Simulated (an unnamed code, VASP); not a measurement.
**Cross-check of Hf31Mo12S24O62 (amorphous HfO2 against MoS2, 12.1 A) between VASP and the unnamed code**

Aim: how closely do two programs agree when they are given the same cell, functional and k mesh? Of the first pair: The structure shown is the start of the unnamed-code relaxation below; VASP solves that cell, so the two are compared at the walk's first step.

Program: the unnamed code. Level of theory: plane waves, with VASP 6.6.1 beside it; PBE with D3(BJ). Results are calculated unless marked as measured.

## (1) The structure

The cell holds 129 atoms: 12 Mo, 24 S, 31 Hf and 62 O. Its edges and angles: a = 9.540 Å, b = 11.016 Å, c = 18.867 Å, α = 90.0°, β = 90.0°, γ = 90.0°. It derives from MoS2 (one layer of 2H-MoS2 (a = 3.18 A), 3 x 2 rectangular cells). A slab of one layer of 2H-MoS2 (a = 3.18 A), 3 x 2 rectangular cells. 93 atoms (31 Hf, 62 O) packed at random between the slab and its periodic image at 8.5 g/cm^3 (a layer of 12.1 A) and pushed apart as soft spheres. Langevin MD at fixed cell with the MACE-MP-0b2 small potential (Batatia et al., arXiv:2401.00096), steps of 2 fs: 0.84 ps at 3200 K with the crystal held, 3200 to 900 K in 2.4 ps with the crystal held, 900 to 300 K in 1.2 ps with its inner planes held; soft walls kept the melt off the sheet. Then all atoms and the cell's height relaxed. The structure's axis is c.

## (2) the unnamed code: relaxation, PBE with D3(BJ)

The unnamed code runs on its default PAW (the set named soft_2) files.

The two programs are compared at the cell with which this relaxation starts, whose forces are those of its first step.

Contents of input.yaml:

```yaml
crystal:
  lattice:
    - [9.54, 0.0, 0.0]
    - [0.0, 11.01584, 0.0]
    - [0.0, 0.0, 18.86705]
  atoms:
    - { symbol: Mo, position: [0.99288, 0.98908, 0.12669] }
    - { symbol: S, position: [0.15954, 0.0696, 0.20898] }
    - { symbol: S, position: [0.1585, 0.07632, 0.04484] }
    - { symbol: Mo, position: [0.15905, 0.23977, 0.13006] }
    - { symbol: S, position: [0.99435, 0.32427, 0.21565] }
    - { symbol: S, position: [0.99184, 0.32214, 0.04848] }
    - { symbol: Mo, position: [0.99314, 0.48923, 0.12984] }
    - { symbol: S, position: [0.16223, 0.57486, 0.20977] }
    - { symbol: S, position: [0.15807, 0.5682, 0.0438] }
    - { symbol: Mo, position: [0.15937, 0.7383, 0.12511] }
    - { symbol: S, position: [0.99525, 0.82235, 0.20872] }
    - { symbol: S, position: [0.99261, 0.8229, 0.04377] }
    - { symbol: Mo, position: [0.32562, 0.98814, 0.12507] }
    - { symbol: S, position: [0.49294, 0.06856, 0.20804] }
    - { symbol: S, position: [0.49209, 0.07559, 0.04348] }
    - { symbol: Mo, position: [0.49348, 0.23916, 0.12858] }
    - { symbol: S, position: [0.32775, 0.32488, 0.21082] }
    - { symbol: S, position: [0.32547, 0.32115, 0.04615] }
    - { symbol: Mo, position: [0.32686, 0.48934, 0.12697] }
    - { symbol: S, position: [0.49234, 0.57524, 0.20961] }
    - { symbol: S, position: [0.49646, 0.56857, 0.04344] }
    - { symbol: Mo, position: [0.49248, 0.73832, 0.12447] }
    - { symbol: S, position: [0.32669, 0.82122, 0.20719] }
    - { symbol: S, position: [0.32382, 0.82146, 0.04121] }
    - { symbol: Mo, position: [0.65839, 0.98856, 0.12427] }
    - { symbol: S, position: [0.82247, 0.06846, 0.21029] }
    - { symbol: S, position: [0.82716, 0.07747, 0.04532] }
    - { symbol: Mo, position: [0.82681, 0.23998, 0.13172] }
    - { symbol: S, position: [0.65816, 0.32319, 0.21251] }
    - { symbol: S, position: [0.6622, 0.32162, 0.04733] }
[... 93 atom lines left out ...]
    - { symbol: O, position: [0.03646, 0.2989, 0.49181] }
    - { symbol: O, position: [0.66868, 0.38967, 0.87294] }
    - { symbol: O, position: [0.2442, 0.88173, 0.64278] }
    - { symbol: O, position: [0.23303, 0.26757, 0.38452] }
    - { symbol: O, position: [0.22468, 0.81169, 0.46777] }
    - { symbol: O, position: [0.55491, 0.89116, 0.75578] }
kpoints:
  mp_grid: { grid: [1, 1, 1] }
hamiltonian:
  xc: pbe
  dispersion: d3bj
scf:
  occupations: { method: fermi_dirac, width: 0.025 }
output:
  forces: true
relax:
  f_tol: 0.08
  max_steps: 90
  cell: { fix: [a, b, alpha, beta, gamma] }
```

Run with:

```
$ dft run input.yaml --threads 4 --pin off --max-ram 15872MiB --backend cpu --events-out ev --progress --plain --runs-dir out
```

Numbers of over 12 decimals in the logs are rounded to 6 here.

Output:

```text
Engine: dft, aarch64-unknown-linux-gnu
Pseudopotentials: kind: paw
Pseudopotential: Mo, paw, valence charge 14, recommended cutoff 420 eV (normal), Mo.paw
Pseudopotential: S, paw, valence charge 6, recommended cutoff 420 eV (normal), S.paw
Pseudopotential: Hf, paw, valence charge 26, recommended cutoff 420 eV (normal), Hf.paw
Pseudopotential: O, paw, valence charge 6, recommended cutoff 420 eV (normal), O.paw
Functional definition: PBE
  parameter kappa = 0.804
  parameter beta = 0.066725
  exchange = pbe_x(kappa = kappa, mu = beta*pi^2/3)
  correlation = pbe_c(beta = beta)
Crystal: 129 atoms, lattice volume = 1982.759 Å³
Basis set: ecut = 420 eV, 38781 PW (Γ), exchange–correlation on 128×150×256 points (8 copies of the dense FFT grid, shifted against one another)
Bands: 894, of which v1, the nominal top of the filled ones, is band 745 counted from 1 (744 counted from 0)
Symmetry: 1 space group operations
Space group: P1 (ITA 1), of the structure as read, at distance tolerance 1.3e-4 Å
k-points: 1
Non-local potential: Mo, projectors of the file, l = 0: 3, l = 1: 2, l = 2: 2, l = 3: 1
Non-local potential: S, projectors of the file, l = 0: 2, l = 1: 2, l = 2: 2
Non-local potential: Hf, projectors of the file, l = 0: 3, l = 1: 2, l = 2: 2, l = 3: 3
Non-local potential: O, projectors of the file, l = 0: 2, l = 1: 2, l = 2: 1
PAW form: soft (Blöchl's): semilocal exchange-correlation on the pseudo side does not see the compensation charge
PAW one-centre angular grid: Mo, 590 points (default); XC on 64 Gauss nodes
PAW one-centre angular grid: S, 110 points (default); XC on 64 Gauss nodes
PAW one-centre angular grid: Hf, 590 points (default); XC on 64 Gauss nodes
PAW one-centre angular grid: O, 110 points (default); XC on 64 Gauss nodes
Initial density: superposition of atomic densities (neutral atoms: chi_scale 0, normalization atom), corrected by the library's trained network
Initial wavefunctions: pseudopotential atomic-orbital guess
Functional: x = pbe(κ = 0.804, μ = 0.219515), c = pbe(β = 0.066725)
SCF iter   1: F=—  HF=-603871.863251 eV  |F-HF|=—  |Δ(HF+E_count)|=         —  Δρ=5.69e-3  dr2=3.49e0  ethr=1.77e-3  ⟨swp⟩=6.0  Hψ=3159  notcnv=0  defer=4
preconditioner: auto → Resta (q_TF=auto, 2.601 Å⁻¹)  ε∞=4.8  [insulator: Δε(μ)=1.653 eV  Ē_g=15.628 eV  σ=0.025 eV  W_gap=1.00  n_scr=568 (ndim 8)  ℏωp=30.4 eV  f_vac=0.146  D(μ)=0.00/eV (n_scr^D=0)  ε∞_Penn≈4.8]
SCF iter   2: F=—  HF=-603871.316601 eV  |F-HF|=—  |Δ(HF+E_count)|=   5.47e-1  Δρ=3.39e-3  dr2=1.16e0  ethr=2.34e-4  ⟨swp⟩=2.0  Hψ=1033  notcnv=0  defer=145
SCF iter   3: F=—  HF=-603871.091758 eV  |F-HF|=—  |Δ(HF+E_count)|=   2.25e-1  Δρ=3.97e-3  dr2=1.10e0  ethr=7.82e-5  ⟨swp⟩=5.0  Hψ=1432  notcnv=0  defer=145
SCF iter   4: F=—  HF=-603870.951211 eV  |F-HF|=—  |Δ(HF+E_count)|=   1.41e-1  Δρ=1.75e-3  dr2=2.08e-1  ethr=7.36e-5  ⟨swp⟩=3.0  Hψ=1163  notcnv=0  defer=145
SCF iter   5: F=—  HF=-603870.919294 eV  |F-HF|=—  |Δ(HF+E_count)|=   3.19e-2  Δρ=8.42e-4  dr2=3.19e-2  ethr=1.40e-5  ⟨swp⟩=2.0  Hψ=1023  notcnv=0  defer=145
SCF iter   6: F=—  HF=-603870.912857 eV  |F-HF|=—  |Δ(HF+E_count)|=   6.44e-3  Δρ=4.09e-4  dr2=6.28e-3  ethr=2.14e-6  ⟨swp⟩=2.0  Hψ=1262  notcnv=0  defer=145
SCF iter   7: F=—  HF=-603870.912463 eV  |F-HF|=—  |Δ(HF+E_count)|=   3.93e-4  Δρ=2.10e-4  dr2=1.70e-3  ethr=4.22e-7  ⟨swp⟩=2.0  Hψ=1262  notcnv=0  defer=145
SCF iter   8: F=—  HF=-603870.912816 eV  |F-HF|=—  |Δ(HF+E_count)|=   3.53e-4  Δρ=1.48e-4  dr2=9.89e-4  ethr=1.14e-7  ⟨swp⟩=2.0  Hψ=1299  notcnv=0  defer=145
SCF iter   9: F=—  HF=-603870.912878 eV  |F-HF|=—  |Δ(HF+E_count)|=   6.12e-5  Δρ=6.06e-5  dr2=1.16e-4  ethr=6.64e-8  ⟨swp⟩=2.0  Hψ=1019  notcnv=0  defer=145
SCF iter  10: F=—  HF=-603870.911850 eV  |F-HF|=—  |Δ(HF+E_count)|=   1.03e-3  Δρ=2.60e-5  dr2=1.83e-5  ethr=7.80e-9  ⟨swp⟩=2.0  Hψ=1260  notcnv=0  defer=145
SCF iter  11: F=—  HF=-603870.912002 eV  |F-HF|=—  |Δ(HF+E_count)|=   1.52e-4  Δρ=1.58e-5  dr2=6.68e-6  ethr=1.23e-9  ⟨swp⟩=2.0  Hψ=1494  notcnv=0  defer=145
SCF iter  12: F=—  HF=-603870.912005 eV  |F-HF|=—  |Δ(HF+E_count)|=   2.94e-6  Δρ=8.37e-6  dr2=2.74e-6  ethr=4.48e-10  ⟨swp⟩=2.0  Hψ=1493  notcnv=0  defer=145
SCF iter  13: F=—  HF=-603870.912006 eV  |F-HF|=—  |Δ(HF+E_count)|=   8.62e-7  Δρ=6.34e-6  dr2=2.19e-6  ethr=1.84e-10  ⟨swp⟩=2.0  Hψ=1447  notcnv=0  defer=145
SCF iter  14: F=—  HF=-603870.912006 eV  |F-HF|=—  |Δ(HF+E_count)|=   1.99e-7  Δρ=3.54e-6  dr2=4.81e-7  ethr=1.47e-10  ⟨swp⟩=2.0  Hψ=1018  notcnv=0  defer=145
SCF iter  15: F=-603870.912006 eV  HF=-603870.912006 eV  |F-HF|=3.73e-9  |Δ(HF+E_count)|=   1.22e-7  Δρ=1.48e-6  dr2=9.54e-8  ethr=6.71e-12  ⟨swp⟩=3.0  Hψ=2871  notcnv=0
SCF 1 converged in 15 iterations: F = -603870.912006 eV  dr2 = 9.54e-8
  greatest PAW one-centre occupation: 0.999 electrons in one spin orbital (limit 2), on the Hf atom at site 56 (counted from 0), in its partial waves of l = 0
[...]
- { symbol: S, position: [0.312420, 0.812043, 0.205686] }
    - { symbol: S, position: [0.307767, 0.809731, 0.038117] }
    - { symbol: Mo, position: [0.642878, 0.977363, 0.122098] }
    - { symbol: S, position: [0.808611, 0.059206, 0.206463] }
    - { symbol: S, position: [0.812219, 0.065506, 0.041390] }
    - { symbol: Mo, position: [0.812554, 0.230753, 0.126961] }
    - { symbol: S, position: [0.643939, 0.311691, 0.209957] }
    - { symbol: S, position: [0.648442, 0.311215, 0.041446] }
    - { symbol: Mo, position: [0.647636, 0.478075, 0.125695] }
    - { symbol: S, position: [0.813787, 0.562833, 0.209721] }
    - { symbol: S, position: [0.813532, 0.560561, 0.040714] }
    - { symbol: Mo, position: [0.812401, 0.728952, 0.123973] }
    - { symbol: S, position: [0.642426, 0.810645, 0.206827] }
    - { symbol: S, position: [0.646094, 0.809611, 0.039386] }
    - { symbol: Hf, position: [0.445694, 0.775456, 0.469461] }
    - { symbol: Hf, position: [0.774828, 0.057757, 0.357396] }
    - { symbol: Hf, position: [0.657456, 0.852114, 0.857446] }
    - { symbol: Hf, position: [0.538305, 0.537305, 0.865948] }
    - { symbol: Hf, position: [0.156513, 0.272342, 0.574155] }
    - { symbol: Hf, position: [0.431262, 0.801369, 0.682258] }
    - { symbol: Hf, position: [0.028676, 0.511146, 0.662042] }
    - { symbol: Hf, position: [0.380022, 0.104210, 0.404499] }
    - { symbol: Hf, position: [0.919347, 0.999050, 0.854213] }
    - { symbol: Hf, position: [0.125500, 0.949819, 0.557796] }
    - { symbol: Hf, position: [0.335556, 0.570179, 0.580254] }
    - { symbol: Hf, position: [0.109360, 0.652216, 0.454102] }
    - { symbol: Hf, position: [0.821043, 0.804067, 0.449867] }
    - { symbol: Hf, position: [0.665045, 0.289329, 0.417458] }
    - { symbol: Hf, position: [0.194361, 0.480317, 0.864679] }
    - { symbol: Hf, position: [0.322795, 0.338919, 0.729038] }
    - { symbol: Hf, position: [0.614012, 0.047483, 0.537852] }
    - { symbol: Hf, position: [0.203846, 0.140893, 0.830358] }
    - { symbol: Hf, position: [0.606276, 0.083138, 0.729237] }
    - { symbol: Hf, position: [0.910305, 0.639036, 0.822813] }
    - { symbol: Hf, position: [0.510848, 0.313124, 0.582180] }
    - { symbol: Hf, position: [0.113900, 0.936880, 0.393544] }
    - { symbol: Hf, position: [0.952908, 0.166020, 0.695042] }
    - { symbol: Hf, position: [0.653118, 0.534192, 0.684937] }
    - { symbol: Hf, position: [0.738308, 0.532258, 0.511098] }
    - { symbol: Hf, position: [0.087485, 0.842251, 0.721400] }
    - { symbol: Hf, position: [0.840166, 0.341162, 0.833072] }
    - { symbol: Hf, position: [0.329243, 0.420971, 0.412994] }
    - { symbol: Hf, position: [0.269782, 0.799362, 0.879911] }
    - { symbol: Hf, position: [0.762108, 0.861523, 0.648301] }
    - { symbol: Hf, position: [0.990276, 0.350375, 0.389272] }
    - { symbol: O, position: [0.955356, 0.180537, 0.860057] }
    - { symbol: O, position: [0.690488, 0.348738, 0.520298] }
    - { symbol: O, position: [0.018330, 0.768376, 0.381571] }
    - { symbol: O, position: [0.467603, 0.851851, 0.898518] }
    - { symbol: O, position: [0.722870, 0.671807, 0.875688] }
    - { symbol: O, position: [0.526000, 0.414192, 0.385833] }
    - { symbol: O, position: [0.572053, 0.143329, 0.353675] }
    - { symbol: O, position: [0.831907, 0.246224, 0.349108] }
    - { symbol: O, position: [0.225078, 0.428019, 0.637528] }
    - { symbol: O, position: [0.015393, 0.666936, 0.721442] }
    - { symbol: O, position: [0.815044, 0.903695, 0.925229] }
    - { symbol: O, position: [0.394895, 0.424353, 0.821142] }
    - { symbol: O, position: [0.357122, 0.630100, 0.678998] }
    - { symbol: O, position: [0.834055, 0.493029, 0.753174] }
    - { symbol: O, position: [0.905132, 0.645022, 0.485855] }
    - { symbol: O, position: [0.300050, 0.967746, 0.347533] }
    - { symbol: O, position: [0.480918, 0.955884, 0.469463] }
    - { symbol: O, position: [0.637184, 0.686025, 0.463570] }
    - { symbol: O, position: [0.620757, 0.172709, 0.622053] }
    - { symbol: O, position: [0.882222, 0.831533, 0.787560] }
    - { symbol: O, position: [0.210263, 0.058421, 0.476606] }
    - { symbol: O, position: [0.346882, 0.614937, 0.898216] }
    - { symbol: O, position: [0.712763, 0.038270, 0.824062] }
    - { symbol: O, position: [0.551560, 0.955435, 0.634546] }
[...]
- { symbol: O, position: [0.282539, 0.814558, 0.773199] }
    - { symbol: O, position: [0.094493, 0.684699, 0.869027] }
    - { symbol: O, position: [0.050091, 0.299852, 0.481848] }
    - { symbol: O, position: [0.671274, 0.394988, 0.880637] }
    - { symbol: O, position: [0.242728, 0.884292, 0.643965] }
    - { symbol: O, position: [0.267706, 0.258809, 0.377789] }
    - { symbol: O, position: [0.219687, 0.813757, 0.477548] }
    - { symbol: O, position: [0.574594, 0.889052, 0.755182] }
```

It took 20 min on 4 threads of Arm Neoverse V2, shared host; peak memory 4.2 GiB.

## (3) VASP: single point, PBE with D3(BJ), start cell, pair 1

The same cell, functional, mesh and smearing now go to VASP, with its own data sets.

Lines of VASP's logs that name or quote its potential files are left out.

Contents of INCAR:

```
SYSTEM = Hf31Mo12S24O62
PREC = Accurate
ENCUT = 520
EDIFF = 1E-06
NELM = 120
ISMEAR = -1
SIGMA = 0.025
LREAL = Auto
ALGO = Normal
GGA = PE
IVDW = 12
NBANDS = 592
LASPH = .TRUE.
LORBIT = 11
LWAVE = .FALSE.
LCHARG = .FALSE.
ISIF = 2
GGA_COMPAT = .FALSE.
EFERMI = MIDGAP
NCORE = 4
```

Contents of POSCAR:

```
Hf31Mo12S24O62
1.0
    9.5400000000      0.0000000000      0.0000000000
    0.0000000000     11.0158400000      0.0000000000
    0.0000000000      0.0000000000     18.8670500000
Mo S Hf O
12 24 31 62
Direct
    0.9928825996      0.9890757309      0.1266917722
    0.1590461216      0.2397729088      0.1300574282
    0.9931446541      0.4892318697      0.1298401181
    0.1593710692      0.7383004837      0.1251122990
    0.3256184486      0.9881407137      0.1250698970
    0.4934800839      0.2391556159      0.1285786596
    0.3268553459      0.4893408038      0.1269673849
    0.4924842767      0.7383186393      0.1244709692
    0.6583857442      0.9885582942      0.1242695599
    0.8268134172      0.2399816991      0.1317217053
    0.6608071279      0.4892681811      0.1290185800
    0.8268343816      0.7388360761      0.1266493702
    0.1595387841      0.0695997763      0.2089780861
    0.1585010482      0.0763173757      0.0448400783
    0.9943501048      0.3242694157      0.2156510954
    0.9918448637      0.3221361240      0.0484813471
    0.1622327044      0.5748631062      0.2097678227
    0.1580712788      0.5681999739      0.0438012302
    0.9952515723      0.8223521765      0.2087183741
    0.9926100629      0.8228968467      0.0437694287
    0.4929350105      0.0685558251      0.2080399427
    0.4920859539      0.0755911487      0.0434779152
    0.3277463312      0.3248776308      0.2108225716
    0.3254716981      0.3211466397      0.0461492390
    0.4923375262      0.5752443754      0.2096088154
    0.4964570231      0.5685721652      0.0434408135
    0.3266876310      0.8212174469      0.2071919033
    0.3238155136      0.8214625485      0.0412094101
    0.8224737945      0.0684559689      0.2102925471
    0.8271593291      0.0774702610      0.0453224007
[... 93 atom lines left out ...]
    0.0364570231      0.2988968612      0.4918097954
    0.6686792453      0.3896661535      0.8729398608
    0.2442033543      0.8817303084      0.6427819929
    0.2330293501      0.2675692457      0.3845222226
    0.2246750524      0.8116857180      0.4677678810
    0.5549056604      0.8911621810      0.7557779303
```

Contents of KPOINTS:

```
Automatic mesh
0
Gamma
1 1 1
0 0 0
```

PAW data sets: Mo_sv, S, Hf_pv and O (PBE family, release 64).

Run with:

```
$ mpirun -np 16 vasp_gam
```

Output:

```text
[banner, memory and clock lines left out]
running   16 mpi-ranks, on    1 nodes
[...]
LDA part: xc-table for (Slater+PW92), standard interpolation
 POSCAR, INCAR and KPOINTS ok, starting setup
[...]
entering main loop
       N       E                     dE             d eps       ncg     rms          rms(c)
DAV:   1     0.107482533668E+05    0.10748E+05   -0.62877E+05  1232   0.172E+03
DAV:   2    -0.346550682553E+03   -0.11095E+05   -0.10692E+05  1408   0.477E+02
DAV:   3    -0.135192436183E+04   -0.10054E+04   -0.99672E+03  1440   0.127E+02
DAV:   4    -0.138103100465E+04   -0.29107E+02   -0.28960E+02  1384   0.221E+01
[...]
DAV:  21    -0.118094097371E+04   -0.70650E-05   -0.13787E-05  1168   0.718E-03    0.104E-02
DAV:  22    -0.118094097541E+04   -0.17001E-05   -0.50300E-06  1152   0.491E-03    0.738E-03
DAV:  23    -0.118094097520E+04    0.20229E-06   -0.12910E-06   872   0.254E-03
   1 F= -.12127192E+04 E0= -.12127192E+04  d E =-.265065E-12
```

Parts of OUTCAR (step 3):

```text
  FREE ENERGIE OF THE ION-ELECTRON SYSTEM (eV)
  ---------------------------------------------------
  free  energy   TOTEN  =     -1212.7192435625 eV

  energy  without entropy=    -1212.7192435625  energy(sigma->0) =    -1212.71924356
```

This run has no spin polarisation, so a moment on Mo, if there is one, isn't seen. Harder data sets than Hf_pv exist (the GW ones), and pressures, volumes and forces can shift noticeably with them.

## (4) Side by side

Known differences besides the potentials themselves: the data sets hold 1490 valence electrons in the unnamed code (on its default PAW (the set named soft_2) files) and 994 in VASP; the cutoff is 420 eV in the unnamed code and 520 eV in VASP (PREC = Accurate, projectors in real space). Total energies have different zeros and are not compared.

Forces on 9 of the 129 atoms, those with the largest forces and the largest differences (eV/Å; atoms numbered as in POSCAR):

| atom | unnamed code x, y, z | VASP x, y, z |
| --- | --- | --- |
| Hf38 | -0.165, -0.322, 0.161 | -0.116, -0.293, 0.352 |
| Hf40 | -0.025, 0.011, -0.236 | -0.080, -0.035, -0.382 |
| Hf50 | -0.106, 0.202, 0.303 | -0.080, 0.186, 0.362 |
| Hf55 | -0.054, 0.311, -0.159 | 0.081, 0.190, -0.190 |
| Hf58 | 0.056, 0.030, 0.144 | -0.002, -0.037, 0.304 |
| Hf65 | 0.022, -0.256, -0.176 | 0.073, -0.311, -0.277 |
| Hf66 | -0.189, -0.363, 0.070 | -0.232, -0.290, 0.066 |
| Hf67 | -0.110, 0.098, 0.391 | -0.176, 0.159, 0.529 |
| O78 | 0.144, -0.001, 0.540 | 0.139, 0.016, 0.369 |

The forces differ by 50 meV/Å r.m.s., which is 42.7 % of the r.m.s. force of 0.117 eV/Å (both taken over all components).

## (5) the unnamed code: relaxation, PBE with D3(BJ)

This run makes the geometry at which the two programs are then compared. The cell compared in this pair holds 1944.77 Å³, against 1982.76 Å³ for the pair before.

The structure compared here is the end of the unnamed-code relaxation.

This is the run of step 2 again, met here at its other cell.

(Part 1 of 2 ends here.)

[Lines on the potential files, build, host, timing and source positions are cut from VASP's logs without a mark.]

[Logs are printed without paths, hosts, clocks, repeated set-up lines and the standing remarks that a program may print on its own settings, such as how far it seeks lower states.]

[Hosts, paths, dates, database ids (printed as entryN), source tags and the programs' standing remarks are cut or masked in the printed files.]

[VASP runs that did not converge can be left out without a line of their own.]
